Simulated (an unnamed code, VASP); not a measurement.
## ZnS: VASP beside the unnamed code

Aim: how closely do two programs agree when they are given the same cell, functional and k mesh? The cell is taken from a series of runs on this material, whose earlier steps may have relaxed, scaled, displaced or heated it; both programs get it as it stands.

Method: plane waves, with VASP 6.6.1 beside it; PBE, in the unnamed code.

**1. The structure**

The structure is tetragonal, space group I-4m2 (No. 119). The conventional cell has a = 3.863 Å, b = 3.863 Å, c = 5.389 Å, α = 90.00°, β = 90.00°, γ = 90.00°. Nearest to S lie 4 Zn at 2.36 Å. Nearest to Zn lie 4 S at 2.36 Å. Farther neighbours and most contacts between anions are not listed.

**2. VASP: zone-centre phonons, PBE**

Second derivatives magnify differences that forces hide, and they need a tight electronic threshold.

Lines of VASP's logs that name or quote its potential files are left out.

INCAR

```
SYSTEM = ZnS
PREC = Accurate
ENCUT = 500
EDIFF = 1E-08
NELM = 120
ISMEAR = 0
SIGMA = 0.01
LREAL = .FALSE.
ALGO = Normal
GGA = PE
NBANDS = 15
LORBIT = 11
LWAVE = .FALSE.
LCHARG = .FALSE.
ISIF = 2
IBRION = 8
LEPSILON = .TRUE.
LASPH = .TRUE.
GGA_COMPAT = .FALSE.
EFERMI = MIDGAP
KPAR = 2
```

POSCAR

```
ZnS
1.0
    0.0000000000      2.7318147933      2.6946125468
    2.7318147933      0.0000000000      2.6946125468
    2.7318147933      2.7318147933      0.0000000000
S Zn
1 1
Direct
    0.0000000000      0.0000000000      0.0000000000
    0.7500000000      0.7500000000      0.7500000000
```

KPOINTS

```
Automatic mesh
0
Gamma
12 12 12
0 0 0
```

Potentials, in the order of the species: S and Zn (PBE family, release 64).

Run with:

```
$ mpirun -np 2 vasp_std
```

Numbers of over 12 decimals in the logs are rounded to 6 here.

Log:

```text
[banner, memory and clock lines left out]
running    2 mpi-ranks, on    1 nodes
 distrk:  each k-point on    1 cores,    2 groups
 distr:  one band on    1 cores,    1 groups

 POSCAR found type information on POSCAR S Zn
 POSCAR found :  2 types and       2 ions
 LDA part: xc-table for (Slater+PW92), standard interpolation
 POSCAR, INCAR and KPOINTS ok, starting setup
 FFT: planning ... GRIDC
 FFT: planning ... GRID_SOFT
 FFT: planning ... GRID
 WAVECAR not read
 entering main loop
       N       E                     dE             d eps       ncg     rms          rms(c)
DAV:   1     0.802745657646E+02    0.80275E+02   -0.84070E+03  4890   0.136E+03
DAV:   2    -0.199386591298E+01   -0.82268E+02   -0.77597E+02  5485   0.259E+02
DAV:   3    -0.722473920097E+01   -0.52309E+01   -0.52033E+01  6059   0.625E+01
DAV:   4    -0.727805000414E+01   -0.53311E-01   -0.53291E-01  5926   0.667E+00
DAV:   5    -0.727867332288E+01   -0.62332E-03   -0.62330E-03  6339   0.687E-01    0.662E+00
DAV:   6    -0.687055893915E+01    0.40811E+00   -0.78868E-01  7485   0.316E+01    0.518E+00
DAV:   7    -0.685177901545E+01    0.18780E-01   -0.26099E-01  5639   0.474E+00    0.267E+00
DAV:   8    -0.685113459413E+01    0.64442E-03   -0.51972E-03  6047   0.793E-01    0.717E-01
DAV:   9    -0.685141669010E+01   -0.28210E-03   -0.12036E-03  5891   0.290E-01    0.979E-02
DAV:  10    -0.685158478308E+01   -0.16809E-03   -0.19311E-04  5605   0.143E-01    0.494E-02
DAV:  11    -0.685158229389E+01    0.24892E-05   -0.32701E-05  6206   0.915E-02    0.606E-03
DAV:  12    -0.685158320144E+01   -0.90755E-06   -0.37209E-06  6325   0.227E-02    0.392E-03
DAV:  13    -0.685158321063E+01   -0.91875E-08   -0.70140E-07  5619   0.992E-03    0.211E-03
DAV:  14    -0.685158319428E+01    0.16347E-07   -0.78584E-08  6360   0.235E-03    0.110E-03
DAV:  15    -0.685158320843E+01   -0.14150E-07   -0.21742E-09  3677   0.848E-04    0.429E-04
DAV:  16    -0.685158321760E+01   -0.91668E-08   -0.26603E-09  3215   0.108E-03
   1 F= -.68515832E+01 E0= -.68515832E+01  d E =0.000000E+00
 Linear response reoptimize wavefunctions to high precision
DAV:   1    -0.685158321747E+01    0.13256E-09   -0.13198E-09  4167   0.294E-04
DAV:   2    -0.685158321748E+01   -0.11823E-10   -0.87323E-11  2753   0.788E-05
 Linear response G [H, r] |phi>, progress :
  Direction:   1
       N       E                     dE             d eps       ncg     rms
RMM:   1    -0.481499656702E+02   -0.48150E+02    0.13674E+02  8296   0.700E+01
RMM:   2    -0.491242703775E+02   -0.97430E+00   -0.94956E+00  8547   0.246E+01
RMM:   3    -0.493136167911E+02   -0.18935E+00   -0.58930E-01  9224   0.569E+00
RMM:   4    -0.493183752075E+02   -0.47584E-02   -0.20744E-02  9369   0.113E+00
RMM:   5    -0.493185347952E+02   -0.15959E-03   -0.91796E-04  9605   0.263E-01
RMM:   6    -0.493186213584E+02   -0.86563E-04   -0.86355E-05  9661   0.684E-02
RMM:   7    -0.493186253849E+02   -0.40265E-05   -0.28700E-06  9798   0.196E-02
RMM:   8    -0.493186282585E+02   -0.28736E-05   -0.15137E-05  9861   0.633E-03
RMM:   9    -0.493186270036E+02    0.12549E-05   -0.10120E-05  9124   0.220E-03
RMM:  10    -0.493186266207E+02    0.38285E-06   -0.72848E-05  7367   0.981E-04
RMM:  11    -0.493186269088E+02   -0.28807E-06   -0.84577E-05  6366   0.551E-04
RMM:  12    -0.493186268016E+02    0.10716E-06   -0.12192E-04  5595   0.421E-04
RMM:  13    -0.493186268559E+02   -0.54219E-07   -0.10745E-04  5141   0.370E-04
RMM:  14    -0.493186267584E+02    0.97433E-07   -0.15183E-04  4743   0.355E-04
RMM:  15    -0.493186268662E+02   -0.10781E-06   -0.10324E-04  4404   0.345E-04
RMM:  16    -0.493186267389E+02    0.12732E-06   -0.15508E-04  4078   0.342E-04
 Linear response G [H, r] |phi>, progress :
  Direction:   2
       N       E                     dE             d eps       ncg     rms
RMM:   1    -0.452037657917E+02   -0.45204E+02    0.15723E+02  8184   0.705E+01
RMM:   2    -0.471368528087E+02   -0.19331E+01   -0.84802E+00  8511   0.236E+01
RMM:   3    -0.473152363168E+02   -0.17838E+00   -0.52633E-01  9145   0.533E+00
RMM:   4    -0.473185813082E+02   -0.33450E-02   -0.13099E-02  9392   0.110E+00
RMM:   5    -0.473194316138E+02   -0.85031E-03   -0.14009E-03  9560   0.269E-01
RMM:   6    -0.473195190058E+02   -0.87392E-04   -0.52522E-05  9607   0.719E-02
RMM:   7    -0.473195260191E+02   -0.70133E-05    0.13244E-05  9751   0.204E-02
RMM:   8    -0.473195306128E+02   -0.45937E-05   -0.15001E-05  9804   0.639E-03
RMM:   9    -0.473195291990E+02    0.14138E-05    0.20188E-05  8977   0.210E-03
RMM:  10    -0.473195298359E+02   -0.63691E-06    0.11257E-05  7200   0.870E-04
RMM:  11    -0.473195295815E+02    0.25434E-06    0.30975E-05  6250   0.441E-04
RMM:  12    -0.473195298088E+02   -0.22724E-06    0.95616E-06  5506   0.317E-04
RMM:  13    -0.473195296736E+02    0.13517E-06    0.16693E-05  5115   0.273E-04
RMM:  14    -0.473195297439E+02   -0.70326E-07    0.24589E-05  4730   0.256E-04
[...]
RMM:   4    -0.578004059855E+00   -0.16057E-01   -0.19407E-02 25729   0.749E-01    0.223E-01
RMM:   5    -0.593898105850E+00   -0.15894E-01   -0.13063E-03 24851   0.225E-01    0.545E-02
RMM:   6    -0.594159552394E+00   -0.26145E-03   -0.19158E-04 26263   0.731E-02    0.266E-02
RMM:   7    -0.595488445643E+00   -0.13289E-02   -0.42804E-05 25229   0.326E-02    0.330E-03
[...]
RMM:   8    -0.589719042606E+00   -0.71277E-04   -0.12639E-06 15601   0.683E-03    0.173E-03
RMM:   9    -0.589706671997E+00    0.12371E-04   -0.27807E-07 15415   0.235E-03    0.589E-04
RMM:  10    -0.589714428250E+00   -0.77563E-05   -0.68405E-08 15897   0.499E-04    0.249E-04
RMM:  11    -0.589711278353E+00    0.31499E-05    0.23134E-08 14387   0.362E-04    0.194E-05
RMM:  12    -0.589710909892E+00    0.36846E-06    0.11370E-08 11185   0.771E-05    0.125E-05
RMM:  13    -0.589711002878E+00   -0.92986E-07   -0.36296E-10  7278   0.406E-05    0.231E-06
 change of polarisation eV/A/(eV/A) component  3 :     0.331     0.025     1.087
 dielectric tensor                  component  3 :     1.487     0.112     5.893
 Linear response DOF=           4
 Linear response progress:
  Degree of freedom:   1/  4
       N       E                     dE             d eps       ncg     rms          rms(c)
RMM:   1    -0.107261022970E+00   -0.10726E+00    0.49100E-02 35900   0.220E+00
RMM:   2    -0.104818342590E+00    0.24427E-02   -0.47361E-03 22932   0.630E-01    0.161E-01
RMM:   3    -0.105283623203E+00   -0.46528E-03   -0.28714E-04 24708   0.135E-01    0.801E-02
RMM:   4    -0.105790483657E+00   -0.50686E-03   -0.53817E-05 25165   0.502E-02    0.161E-02
RMM:   5    -0.105836687763E+00   -0.46204E-04   -0.34673E-06 26126   0.138E-02    0.957E-03
RMM:   6    -0.105823799007E+00    0.12889E-04   -0.24715E-07 25525   0.391E-03    0.505E-03
RMM:   7    -0.105827843030E+00   -0.40440E-05   -0.13806E-07 24652   0.153E-03    0.370E-04
RMM:   8    -0.105827261534E+00    0.58150E-06    0.81447E-09 26671   0.374E-04    0.718E-05
RMM:   9    -0.105826602956E+00    0.65858E-06    0.25070E-09 25250   0.153E-04    0.576E-05
RMM:  10    -0.105826909956E+00   -0.30700E-06   -0.38624E-10 26760   0.503E-05    0.125E-05
RMM:  11    -0.105826987622E+00   -0.77666E-07    0.35082E-09 26648   0.218E-05    0.927E-06
RMM:  12    -0.105826979057E+00    0.85648E-08    0.12442E-08 24438   0.712E-06    0.690E-07
 first order change of Fermi-energy   0.10737E-03
 force on displaced ion       1 direction 1 :  -5.461   0.000  -0.000
 Born effective charge ion    1 direction 1 :  -2.044   0.000   0.000
 Linear response progress:
  Degree of freedom:   2/  4
       N       E                     dE             d eps       ncg     rms          rms(c)
RMM:   1    -0.106956905452E+00   -0.10696E+00    0.49781E-02 20859   0.219E+00
RMM:   2    -0.104737314141E+00    0.22196E-02   -0.46561E-03 13617   0.620E-01    0.158E-01
RMM:   3    -0.105192687212E+00   -0.45537E-03   -0.27502E-04 14488   0.131E-01    0.792E-02
RMM:   4    -0.105692733902E+00   -0.50005E-03   -0.48652E-05 14740   0.489E-02    0.158E-02
RMM:   5    -0.105740264280E+00   -0.47530E-04   -0.32790E-06 15227   0.133E-02    0.947E-03
RMM:   6    -0.105727254174E+00    0.13010E-04   -0.29942E-07 14921   0.374E-03    0.495E-03
RMM:   7    -0.105731008764E+00   -0.37546E-05   -0.10247E-07 14317   0.148E-03    0.342E-04
RMM:   8    -0.105730450368E+00    0.55840E-06    0.37881E-09 15556   0.361E-04    0.683E-05
RMM:   9    -0.105729837208E+00    0.61316E-06    0.10833E-09 14672   0.147E-04    0.565E-05
RMM:  10    -0.105730131607E+00   -0.29440E-06   -0.92424E-10 15526   0.476E-05    0.126E-05
RMM:  11    -0.105730208008E+00   -0.76401E-07    0.45501E-09 15534   0.202E-05    0.834E-06
RMM:  12    -0.105730201156E+00    0.68517E-08    0.11534E-08 14167   0.647E-06    0.735E-07
 first order change of Fermi-energy   0.88857E-03
 force on displaced ion       1 direction 3 :   0.000   0.000  -5.394
 Born effective charge ion    1 direction 3 :   0.000   0.000  -2.008
 Linear response progress:
  Degree of freedom:   3/  4
       N       E                     dE             d eps       ncg     rms          rms(c)
RMM:   1    -0.211544235557E+00   -0.21154E+00   -0.10456E-02 20141   0.205E+00
RMM:   2    -0.209775879170E+00    0.17684E-02   -0.27352E-03 22901   0.412E-01    0.111E-01
RMM:   3    -0.209488414505E+00    0.28746E-03   -0.53787E-05 27063   0.612E-02    0.652E-02
RMM:   4    -0.209080277779E+00    0.40814E-03   -0.13954E-05 26429   0.290E-02    0.299E-03
RMM:   5    -0.209066064052E+00    0.14214E-04   -0.32043E-07 28013   0.404E-03    0.163E-03
RMM:   6    -0.209066011080E+00    0.52972E-07   -0.16632E-07 26824   0.235E-03    0.364E-04
RMM:   7    -0.209065845019E+00    0.16606E-06   -0.10198E-08 28468   0.431E-04    0.118E-04
RMM:   8    -0.209065526140E+00    0.31888E-06   -0.80294E-09 27504   0.265E-04    0.445E-05
RMM:   9    -0.209065394155E+00    0.13198E-06    0.11929E-09 28367   0.761E-05    0.650E-06
RMM:  10    -0.209065437749E+00   -0.43593E-07   -0.51313E-10 28798   0.200E-05    0.374E-06
RMM:  11    -0.209065455570E+00   -0.17821E-07   -0.35473E-10 27080   0.123E-05    0.687E-07
RMM:  12    -0.209065455474E+00    0.96278E-10   -0.43475E-10 18694   0.571E-06    0.332E-07
 first order change of Fermi-energy  -0.11370E-04
 force on displaced ion       2 direction 1 :  -5.404   0.000   0.000
 Born effective charge ion    2 direction 1 :   2.044   0.000   0.000
 Linear response progress:
  Degree of freedom:   4/  4
       N       E                     dE             d eps       ncg     rms          rms(c)
RMM:   1    -0.211338487361E+00   -0.21134E+00   -0.91100E-03 11876   0.205E+00
RMM:   2    -0.209707958103E+00    0.16305E-02   -0.26189E-03 13432   0.403E-01    0.109E-01
RMM:   3    -0.209418283921E+00    0.28967E-03   -0.51420E-05 15788   0.599E-02    0.644E-02
RMM:   4    -0.209005039320E+00    0.41324E-03   -0.13448E-05 15439   0.293E-02    0.278E-03
RMM:   5    -0.208993132616E+00    0.11907E-04   -0.28328E-07 16420   0.392E-03    0.163E-03
RMM:   6    -0.208993014954E+00    0.11766E-06   -0.15162E-07 15657   0.244E-03    0.351E-04
RMM:   7    -0.208992889980E+00    0.12497E-06   -0.43267E-09 16642   0.386E-04    0.106E-04
RMM:   8    -0.208992482529E+00    0.40745E-06   -0.42363E-09 16060   0.246E-04    0.381E-05
RMM:   9    -0.208992391962E+00    0.90567E-07    0.74970E-10 16652   0.692E-05    0.675E-06
RMM:  10    -0.208992439000E+00   -0.47038E-07    0.22004E-10 16797   0.189E-05    0.384E-06
RMM:  11    -0.208992456675E+00   -0.17676E-07    0.49203E-11 15776   0.113E-05    0.703E-07
RMM:  12    -0.208992455789E+00    0.88613E-09   -0.70834E-11 11080   0.517E-06    0.308E-07
 first order change of Fermi-energy  -0.95602E-04
 force on displaced ion       2 direction 3 :   0.000   0.000  -5.322
 Born effective charge ion    2 direction 3 :   0.000   0.000   2.007
 Born effective charges drift removed
 Linear response finished
```

From OUTCAR (step 2):

```text
ion  position               nearest neighbor table
   1  0.000  0.000  0.000-   2 2.36   2 2.36   2 2.36   2 2.36
   2  0.750  0.750  0.750-   1 2.36   1 2.36   1 2.36   1 2.36

  LATTYP: Found a body centered tetragonal cell.
 ALAT       =     3.8633695306
 C/A-ratio  =     1.3949545988

 Subroutine GETGRP returns: Found  8 space group operations
 (whereof  8 operations were pure point group operations)

The static configuration has the point symmetry D_2d.

 Found    163 irreducible k-points:

   k-points           NKPTS =    163   k-points in BZ     NKDIM =    163   number of bands    NBANDS=     15

   dimension x,y,z NGX =    28 NGY =   28 NGZ =   28
   dimension x,y,z NGXF=    56 NGYF=   56 NGZF=   56

   ENCUT  =  500.0 eV  36.75 Ry    6.06 a.u.   7.00  7.00  7.04*2*pi/ulx,y,z

   NELECT =      18.0000    total number of electrons

 k-points in reciprocal lattice and weights: Automatic mesh
   0.00000000  0.00000000  0.00000000       0.001
   0.08333333 -0.00000000  0.00000000       0.005
   0.16666667 -0.00000000  0.00000000       0.005
   0.25000000  0.00000000  0.00000000       0.005
   0.33333333  0.00000000  0.00000000       0.005
   0.41666667  0.00000000  0.00000000       0.005
   0.50000000  0.00000000  0.00000000       0.002
   0.08333333  0.08333333  0.00000000       0.001
   0.16666667  0.08333333  0.00000000       0.005
[...]
-0.33333333  0.16666667  0.50000000       0.002
  -0.25000000  0.25000000  0.50000000       0.001

 average (electrostatic) potential at core
       1 -88.7127       2 -36.3893

  Total        0.0356495      0.0356495      0.1717047      0.0000000      0.0000000      0.0000000
  in kB        1.4201526      1.4201526      6.8401244      0.0000000      0.0000000      0.0000000
  external PRESSURE =       3.2268098 kB  Pullay stress =       0.0000000 kB

  energy-cutoff  :      500.00
  volume of cell :       40.22
      direct lattice vectors                 reciprocal lattice vectors
     0.000000000  2.731814793  2.694612547    -0.183028513  0.183028513  0.185555434
     2.731814793  0.000000000  2.694612547     0.183028513 -0.183028513  0.185555434
     2.731814793  2.731814793  0.000000000     0.183028513  0.183028513 -0.185555434

 POSITION                                       TOTAL-FORCE (eV/Angst)
 -----------------------------------------------------------------------------------
      0.00000      0.00000      0.00000        -0.000000     -0.000000     -0.000000
      4.09772      4.09772      4.04192         0.000000      0.000000      0.000000
 -----------------------------------------------------------------------------------
    total drift:                                0.000000      0.000000     -0.000000

 MACROSCOPIC STATIC DIELECTRIC TENSOR (including local field effects in DFT)
 ------------------------------------------------------
           5.944412    -0.000000     0.000000
           0.000000     5.944412    -0.000000
           0.000000     0.000000     5.892721
 ------------------------------------------------------

 PIEZOELECTRIC TENSOR (including local field effects)  for field in x, y, z        (C/m^2)
          XX          YY          ZZ          XY          YZ          ZX
  --------------------------------------------------------------------------------
  x    -0.00000     0.00000     0.00000     0.00000    -0.67820     0.00000
  y     0.00000     0.00000     0.00000     0.00000     0.00000    -0.67820
  z     0.00000     0.00000     0.00000    -0.69542     0.00000     0.00000

 BORN EFFECTIVE CHARGES (including local field effects) (in |e|, cummulative output)
 ---------------------------------------------------------------------------------
 ion    1
    1    -2.04393    -0.00000     0.00000
    2     0.00000    -2.04393    -0.00000
    3     0.00000     0.00000    -2.00764
 ion    2
    1     2.04393     0.00000     0.00000
    2     0.00000     2.04393     0.00000
    3     0.00000     0.00000     2.00764

 Eigenvectors and eigenvalues of the dynamical matrix
 ----------------------------------------------------

   1 f  =    7.862404 THz    49.400938 2PiTHz  262.261553 cm-1    32.516274 meV
             X         Y         Z           dx          dy          dz
      0.000000  0.000000  0.000000     0.820526   -0.000000   -0.000000
      4.097722  4.097722  4.041919    -0.571609    0.000000    0.000000

   2 f  =    7.862404 THz    49.400938 2PiTHz  262.261553 cm-1    32.516274 meV
             X         Y         Z           dx          dy          dz
      0.000000  0.000000  0.000000     0.000000    0.820526    0.000000
      4.097722  4.097722  4.041919    -0.000000   -0.571609   -0.000000

   3 f  =    7.810305 THz    49.073591 2PiTHz  260.523720 cm-1    32.300810 meV
             X         Y         Z           dx          dy          dz
      0.000000  0.000000  0.000000     0.000000    0.000000   -0.820916
      4.097722  4.097722  4.041919    -0.000000   -0.000000    0.571049

   4 f/i=    0.019211 THz     0.120707 2PiTHz    0.640814 cm-1     0.079451 meV
             X         Y         Z           dx          dy          dz
      0.000000  0.000000  0.000000    -0.225629   -0.525193    0.000000
      4.097722  4.097722  4.041919    -0.323884   -0.753898    0.000000

   5 f/i=    0.019211 THz     0.120707 2PiTHz    0.640814 cm-1     0.079451 meV
             X         Y         Z           dx          dy          dz
      0.000000  0.000000  0.000000    -0.525193    0.225629   -0.000000
      4.097722  4.097722  4.041919    -0.753898    0.323884   -0.000000

   6 f/i=    0.024409 THz     0.153364 2PiTHz    0.814186 cm-1     0.100946 meV
             X         Y         Z           dx          dy          dz
      0.000000  0.000000  0.000000    -0.000000    0.000000    0.571049
      4.097722  4.097722  4.041919    -0.000000    0.000000    0.820916

 MACROSCOPIC STATIC DIELECTRIC TENSOR IONIC CONTRIBUTION
 ------------------------------------------------------
           3.460037    -0.000000     0.000000
          -0.000000     3.460037     0.000000
           0.000000     0.000000     3.384610
 ------------------------------------------------------

 ELASTIC MODULI CONTR FROM IONIC RELAXATION (kBar)
 Direction    XX          YY          ZZ          XY          YZ          ZX
 --------------------------------------------------------------------------------
 XX           0.0000      0.0000      0.0000      0.0000      0.0000      0.0000
 YY           0.0000      0.0000      0.0000      0.0000      0.0000      0.0000
 ZZ           0.0000      0.0000      0.0000      0.0000      0.0000      0.0000
 XY           0.0000      0.0000      0.0000   -175.0675      0.0000      0.0000
 YZ           0.0000      0.0000      0.0000      0.0000   -180.2615      0.0000
 ZX           0.0000      0.0000      0.0000      0.0000      0.0000   -165.0797
 --------------------------------------------------------------------------------

 PIEZOELECTRIC TENSOR IONIC CONTR  for field in x, y, z        (C/m^2)
          XX          YY          ZZ          XY          YZ          ZX
  --------------------------------------------------------------------------------
  x     0.00000     0.00000     0.00000     0.00000     0.74313    -0.00000
  y     0.00000     0.00000     0.00000     0.00000    -0.00000     0.71115
  z     0.00000     0.00000     0.00000     0.72432     0.00000     0.00000
```

The dielectric response converges more slowly with the mesh than energies do, so tensor and charges may still move on a finer one.

(Continued in part 2 of 2.)

[Lines on the potential files, build, host, timing and source positions are cut from VASP's logs without a mark.]

[Logs are printed without paths, hosts, clocks, repeated set-up lines and the standing remarks that a program may print on its own settings, such as how far it seeks lower states.]

[Hosts, paths, dates, database ids (printed as entryN), source tags and the programs' standing remarks are cut or masked in the printed files.]

[VASP runs that did not converge can be left out without a line of their own.]
